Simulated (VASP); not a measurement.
## LiGa3: single point with PBE

Slab: LiGa3, a slab with vacuum.

```
Ga Li
1.0
     4.07155    0.00000    0.00000
     0.00000    4.07155    0.00000
     0.00000    0.00000   25.17887
Ga Li
9 3
Direct
  0.00000 0.50000 0.29787
  0.50000 0.00000 0.29787
  0.50000 0.50000 0.37872
  0.00000 0.50000 0.45957
  0.50000 0.00000 0.45957
  0.50000 0.50000 0.54043
  0.00000 0.50000 0.62128
  0.50000 0.00000 0.62128
  0.50000 0.50000 0.70213
  0.00000 0.00000 0.37872
  0.00000 0.00000 0.54043
  0.00000 0.00000 0.70213
```

The cell isn't the ideal one: the (1 0 0) slab of LiGa3, cut from the database cell, not relaxed.

```
Program                : VASP 6.6.1
Task                   : single point
Functional             : PBE
Potentials or basis    : VASP PAW PBE potentials, release 64 (Ga_d, Li_sv)
Cutoff                 : 520 eV
k mesh                 : 7 × 7 × 1
Occupations            : fermi-dirac, width 0.05 eV
Spin                   : no spin polarisation
Dipole correction      : yes
Further INCAR settings : ALGO = Normal; EDIFF = 1e-07; NBANDS = 75
```

```
Largest force                   : 0.185 eV/Å
Band gap on the k mesh          : none (metal or under the smearing width)
Work function of the upper face : 3.78 eV
Work function of the lower face : 4.33 eV
```

Forces in eV/Å, atoms in the order of the input:
```
Ga   0.000  0.000 -0.041
Ga   0.000  0.000 -0.041
Ga   0.000  0.000  0.042
Ga   0.000  0.000 -0.150
Ga   0.000  0.000 -0.150
Ga   0.000  0.000  0.185
Ga   0.000  0.000  0.084
Ga   0.000  0.000  0.084
Ga   0.000  0.000 -0.157
Li   0.000  0.000  0.129
Li   0.000  0.000  0.005
Li   0.000  0.000  0.011
```

Levels at points of the mesh, in eV from the Fermi level:
```
           k point  band 60  band 61  band 62  band 63  band 64  band 65
(0.00, 0.00, 0.00)    -0.93    -0.93    -0.59     0.05     0.05     0.53
```

Run time: 8.4 min on 1 thread of Intel(R) Xeon(R) Platinum 8488C (Sapphire Rapids) (shared host), peak memory 0.52 GiB.
